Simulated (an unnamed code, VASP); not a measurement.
# Two plane-wave programs on Si

```
Si
1.0
     4.09529    0.00000    0.00000
    -2.04765    3.54663    0.00000
     0.00000    0.00000    5.41930
Si
4
Cartesian
  0.0000 2.3644 0.3933
  2.0476 1.1822 3.1030
  0.0000 2.3644 2.3163
  2.0476 1.1822 5.0260
```

Alike in both runs: task single point; functional LDA; k mesh 12 × 12 × 6; occupations gaussian, width 0.03 eV; no spin polarisation.

|  | VASP | unnamed code |
| --- | --- | --- |
| version | VASP 6.6.1 | unnamed code |
| potentials or method | VASP PAW LDA potentials, release 64 (Si), cutoff 520 eV | scalar-relativistic, plane waves, PAW |
| valence electrons in the cell | 16 | 16 |

```csv
,VASP,unnamed code,unnamed code less VASP
gap on the k mesh at the Fermi level (eV),none,none,-
pressure (GPa),14.7,14.8,+0.05
"traceless stress, the component that is largest in VASP (GPa)",58.62,58.78,+0.167
rms of the force components (eV/Å),4.868,4.898,+0.0296
```

The unnamed code warns that its potentials were made for another functional, while VASP's fit it. LDA's correlation is that of Perdew and Zunger in VASP and of Perdew and Wang (1992) in the unnamed code. Atom by atom the forces differ by 0.030 eV/Å (rms over components). A gap of «none» marks a metal or a gap that the smearing closes.

Time and hardware:

|  | VASP | unnamed code |
| --- | --- | --- |
| wall time | not given | 4 s |
| run on | 1 core | 2 threads |
| processor | Intel Xeon Platinum 8488C (Sapphire Rapids) | Arm Neoverse N1 |
| launch command | `mpirun -np 1 vasp_std > vasp.out` | `dft run input.yaml --threads 2 --pin off --max-ram 4096MiB --backend cpu --events-out ev --progress --plain --runs-dir out` |

Each time is that of a single run on a shared host, so it is rough. A run may also have computed things that aren't shown. The unnamed code was a development build.
